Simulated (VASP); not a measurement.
# BaLiF3 (Pm-3m) in VASP: further runs, part 2 of 2

VASP 6.6.1. Earlier steps stand in the parts before.

## Step 5: Single point, r2SCAN+D3(BJ)

This run uses another cell than the first one, of 13.20 Å³/atom, 1.095 times its volume.

The input, POSCAR:

```
BaLiF3
1.0
    4.0410875981      0.0000000000      0.0000000000
    0.0000000000      4.0410875981      0.0000000000
    0.0000000000      0.0000000000      4.0410875981
Ba Li F
1 1 3
Direct
    0.0000000000      0.0000000000      0.0000000000
    0.5000000000      0.5000000000      0.5000000000
    0.0000000000      0.5000000000      0.5000000000
    0.5000000000      0.5000000000      0.0000000000
    0.5000000000      0.0000000000      0.5000000000
```

The input, INCAR.step1:

```
SYSTEM = BaLiF3
ALGO     = Normal         ! electronic algorithm
EDIFF    = 1E-4           ! SCF threshold, eV
ENCUT    = 520            ! plane-wave cutoff, eV
GGA      = PE             ! functional
ISMEAR   = 0              ! smearing method
LASPH    = .True.         ! aspherical terms in the spheres
LCHARG   = .False.        ! write CHGCAR
LREAL    = .False.        ! projectors in reciprocal space
LWAVE    = .True.         ! write WAVECAR
NBANDS   = 25             ! bands
NELM     = 80             ! most SCF steps
PREC     = Accurate       ! precision mode
SIGMA    = 0.01           ! smearing width, eV
```

The input, INCAR.step2:

```
SYSTEM = BaLiF3
ALGO     = Normal         ! electronic algorithm
EDIFF    = 1E-7           ! SCF threshold, eV
ENCUT    = 520            ! plane-wave cutoff, eV
ISIF     = 2              ! what is computed and relaxed
ISMEAR   = 0              ! smearing method
ISTART   = 1            
IVDW     = 12             ! dispersion correction
LASPH    = .True.         ! aspherical terms in the spheres
LCHARG   = .False.        ! write CHGCAR
LMIXTAU  = .True.       
LREAL    = .False.        ! projectors in reciprocal space
LWAVE    = .False.        ! write WAVECAR
METAGGA  = R2SCAN         ! meta-GGA
NBANDS   = 25             ! bands
NELM     = 80             ! most SCF steps
PREC     = Accurate       ! precision mode
SIGMA    = 0.01           ! smearing width, eV
VDW_A1   = 0.49484001   
VDW_A2   = 5.73083694   
VDW_S6   = 1.0          
VDW_S8   = 0.78981345
```

The input, KPOINTS:

```
k-points
0
Gamma
  4 4 4
  0 0 0
```

The run is started by

```console
$ cat potpaw_PBE.64/Ba_sv/POTCAR potpaw_PBE.64/Li_sv/POTCAR potpaw_PBE.64/F/POTCAR > POTCAR
$ cp INCAR.step1 INCAR
$ mpirun -np 1 vasp_std > vasp.out
$ cp INCAR.step2 INCAR
$ mpirun -np 1 vasp_std > vasp.out
```

Run time: 67 s. Hardware: 1 thread of AMD EPYC 9R45 (Zen 5), shared host; peak memory 0.15 GiB.

It converged, with:

| Property | Result |
| --- | --- |
| Free energy | -57.4442 eV |
| Band gap on the k mesh | 7.26 eV, direct |
| Dispersion energy per atom | -0.078 eV |

Levels at points of the mesh, in eV from the valence-band top:
```tsv
k point	band 14	band 15	band 16	band 17	band 18	band 19	band 20	band 21
(0.00, 0.00, 0.00)	-0.74	0.00	0.00	0.00	7.26	7.26	8.86	10.49
(0.50, 0.00, 0.00)	-0.72	-0.72	-0.42	-0.42	8.60	9.19	10.87	11.30
(0.50, 0.50, 0.00)	-0.60	-0.60	-0.20	-0.15	9.44	9.67	11.32	11.32
(0.50, 0.50, 0.50)	-0.19	-0.11	-0.11	-0.11	8.70	8.70	8.70	12.35
```

Caveat: the cutoff is under 1.25 times the usual one of these potentials, so pressure, stress and relaxed cells hold a basis-set (Pulay) error; the PAW data sets were made with another functional, which shifts forces and pressure a little; spin-orbit coupling is left out, which moves the levels of the heavy elements. r2SCAN opens gaps a little over a GGA but as a rule still falls short of measured ones.

## Step 6: Single point, r2SCAN+D3(BJ)

This run uses another cell than the first one, of 13.58 Å³/atom, 1.126 times its volume.

Changes to POSCAR since step 5:

```diff
@@ -2,5 +2,5 @@
 1.0
-    4.0410875981      0.0000000000      0.0000000000
-    0.0000000000      4.0410875981      0.0000000000
-    0.0000000000      0.0000000000      4.0410875981
+    4.0795764631      0.0000000000      0.0000000000
+    0.0000000000      4.0795764631      0.0000000000
+    0.0000000000      0.0000000000      4.0795764631
 Ba Li F
```

The input, INCAR.step1:

```
ALGO     = Normal         # electronic algorithm
EDIFF    = 1E-4           # SCF threshold, eV
ENCUT    = 520            # plane-wave cutoff, eV
GGA      = PE             # functional
ISMEAR   = 0              # smearing method
LASPH    = True           # aspherical terms in the spheres
LCHARG   = False          # write CHGCAR
LREAL    = False          # projectors in reciprocal space
LWAVE    = True           # write WAVECAR
NBANDS   = 25             # bands
NELM     = 80             # most SCF steps
PREC     = Accurate       # precision mode
SIGMA    = 0.01           # smearing width, eV
```

The input, INCAR.step2:

```
ALGO     = Normal         # electronic algorithm
EDIFF    = 1E-6           # SCF threshold, eV
ENCUT    = 520            # plane-wave cutoff, eV
ISIF     = 2              # what is computed and relaxed
ISMEAR   = 0              # smearing method
ISTART   = 1            
IVDW     = 12             # dispersion correction
LASPH    = True           # aspherical terms in the spheres
LCHARG   = False          # write CHGCAR
LMIXTAU  = True         
LREAL    = False          # projectors in reciprocal space
LWAVE    = False          # write WAVECAR
METAGGA  = R2SCAN         # meta-GGA
NBANDS   = 25             # bands
NELM     = 80             # most SCF steps
PREC     = Accurate       # precision mode
SIGMA    = 0.01           # smearing width, eV
VDW_A1   = 0.49484001   
VDW_A2   = 5.73083694   
VDW_S6   = 1.0          
VDW_S8   = 0.78981345
```

The input, KPOINTS:

```
k-points
0
Gamma
  4 4 4
```

Potentials or basis: VASP PAW PBE potentials, release 64 (Ba_sv, Li_sv, F).

The run is started by

```console
$ cat potpaw_PBE.64/Ba_sv/POTCAR potpaw_PBE.64/Li_sv/POTCAR potpaw_PBE.64/F/POTCAR > POTCAR
$ cp INCAR.step1 INCAR
$ mpirun -np 1 vasp_std > vasp.out
$ cp INCAR.step2 INCAR
$ mpirun -np 1 vasp_std > vasp.out
```

It took 69 s on 1 thread of AMD EPYC 9R45 (Zen 5), shared host; peak memory 0.15 GiB.

The run converged. Its results:

- Free energy: -57.3927 eV
- Band gap on the k mesh: 7.20 eV, direct
- Dispersion energy per atom: -0.075 eV

Levels at points of the mesh, in eV from the valence-band top:
```tsv
k point	band 15	band 16	band 17	band 18	band 19	band 20
(0.00, 0.00, 0.00)	0.00	0.00	0.00	7.20	7.20	8.60
(0.50, 0.00, 0.00)	-0.69	-0.39	-0.39	8.48	9.02	10.71
(0.50, 0.50, 0.00)	-0.59	-0.18	-0.13	9.28	9.52	11.12
(0.50, 0.50, 0.50)	-0.09	-0.09	-0.09	8.58	8.58	8.58
```

Caveat: the cutoff is under 1.25 times the usual one of these potentials, so pressure, stress and relaxed cells hold a basis-set (Pulay) error; the PAW data sets were made with another functional, which shifts forces and pressure a little; spin-orbit coupling is left out, which moves the levels of the heavy elements. r2SCAN opens gaps a little over a GGA but as a rule still falls short of measured ones.

## Step 7: Overview

```csv
cell,gap on the mesh (eV)
"a = 3.921 Å, 5 atoms",7.40
"a = 3.962 Å, 5 atoms",7.36
"a = 4.002 Å, 5 atoms",7.31
"a = 4.041 Å, 5 atoms",7.26
"a = 4.080 Å, 5 atoms",7.20
```

Alike in all rows: task single point; level r2SCAN+D3(BJ); potentials or basis VASP PAW PBE potentials, release 64 (Ba_sv, Li_sv, F); no spin polarisation; k mesh 4 × 4 × 4; cutoff (eV) 520; smearing gaussian 0.01 eV.

Caveats: the cutoff is under 1.25 times the usual one of these potentials, so pressure, stress and relaxed cells hold a basis-set (Pulay) error; the PAW data sets were made with another functional, which shifts forces and pressure a little; spin-orbit coupling is left out, which moves the levels of the heavy elements.

Absolute energies hang on the potentials; compare differences alone.
